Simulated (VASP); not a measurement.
SrMg, 6 atoms in the cell. The typed cell holds 6 atoms: a = 4.253 Å, b = 4.253 Å, c = 15.814 Å, α = 90.00°, β = 90.00°, γ = 120.00°. The cell comes from a database or a generator and needn't be the stable form of this composition. The cell isn't the ideal one: atoms moved at random, drawn with an rms of 0.05 Å.

```yaml
Program: VASP 6.6.1
Task: single point
Functional: PBE
Potentials_or_basis: VASP PAW PBE potentials, release 64 (Sr_sv, Mg)
Cutoff: 520 eV
k_mesh: 7 × 7 × 2
Occupations: fermi-dirac, width 0.05 eV
Spin: no spin polarisation
Further_INCAR_settings: ALGO = Normal; EDIFF = 1e-07; NBANDS = 27
```

Potentials or basis: VASP PAW PBE potentials, release 64 (Sr_sv, Mg).

Run with:

```bash
$ cat potpaw_PBE.64/Sr_sv/POTCAR potpaw_PBE.64/Mg/POTCAR > POTCAR
$ mpirun -np 1 vasp_std > vasp.out
```

Hardware: 1 thread of Intel(R) Xeon(R) 6975P-C (Granite Rapids), with other jobs on the host.

Task: Estimate the wall time of this run.

Result: Wall time 2.3 min on 1 thread of Intel(R) Xeon(R) 6975P-C (Granite Rapids), on a shared host, peak memory 0.52 GiB. Counts: scf iterations 15, k points 50.
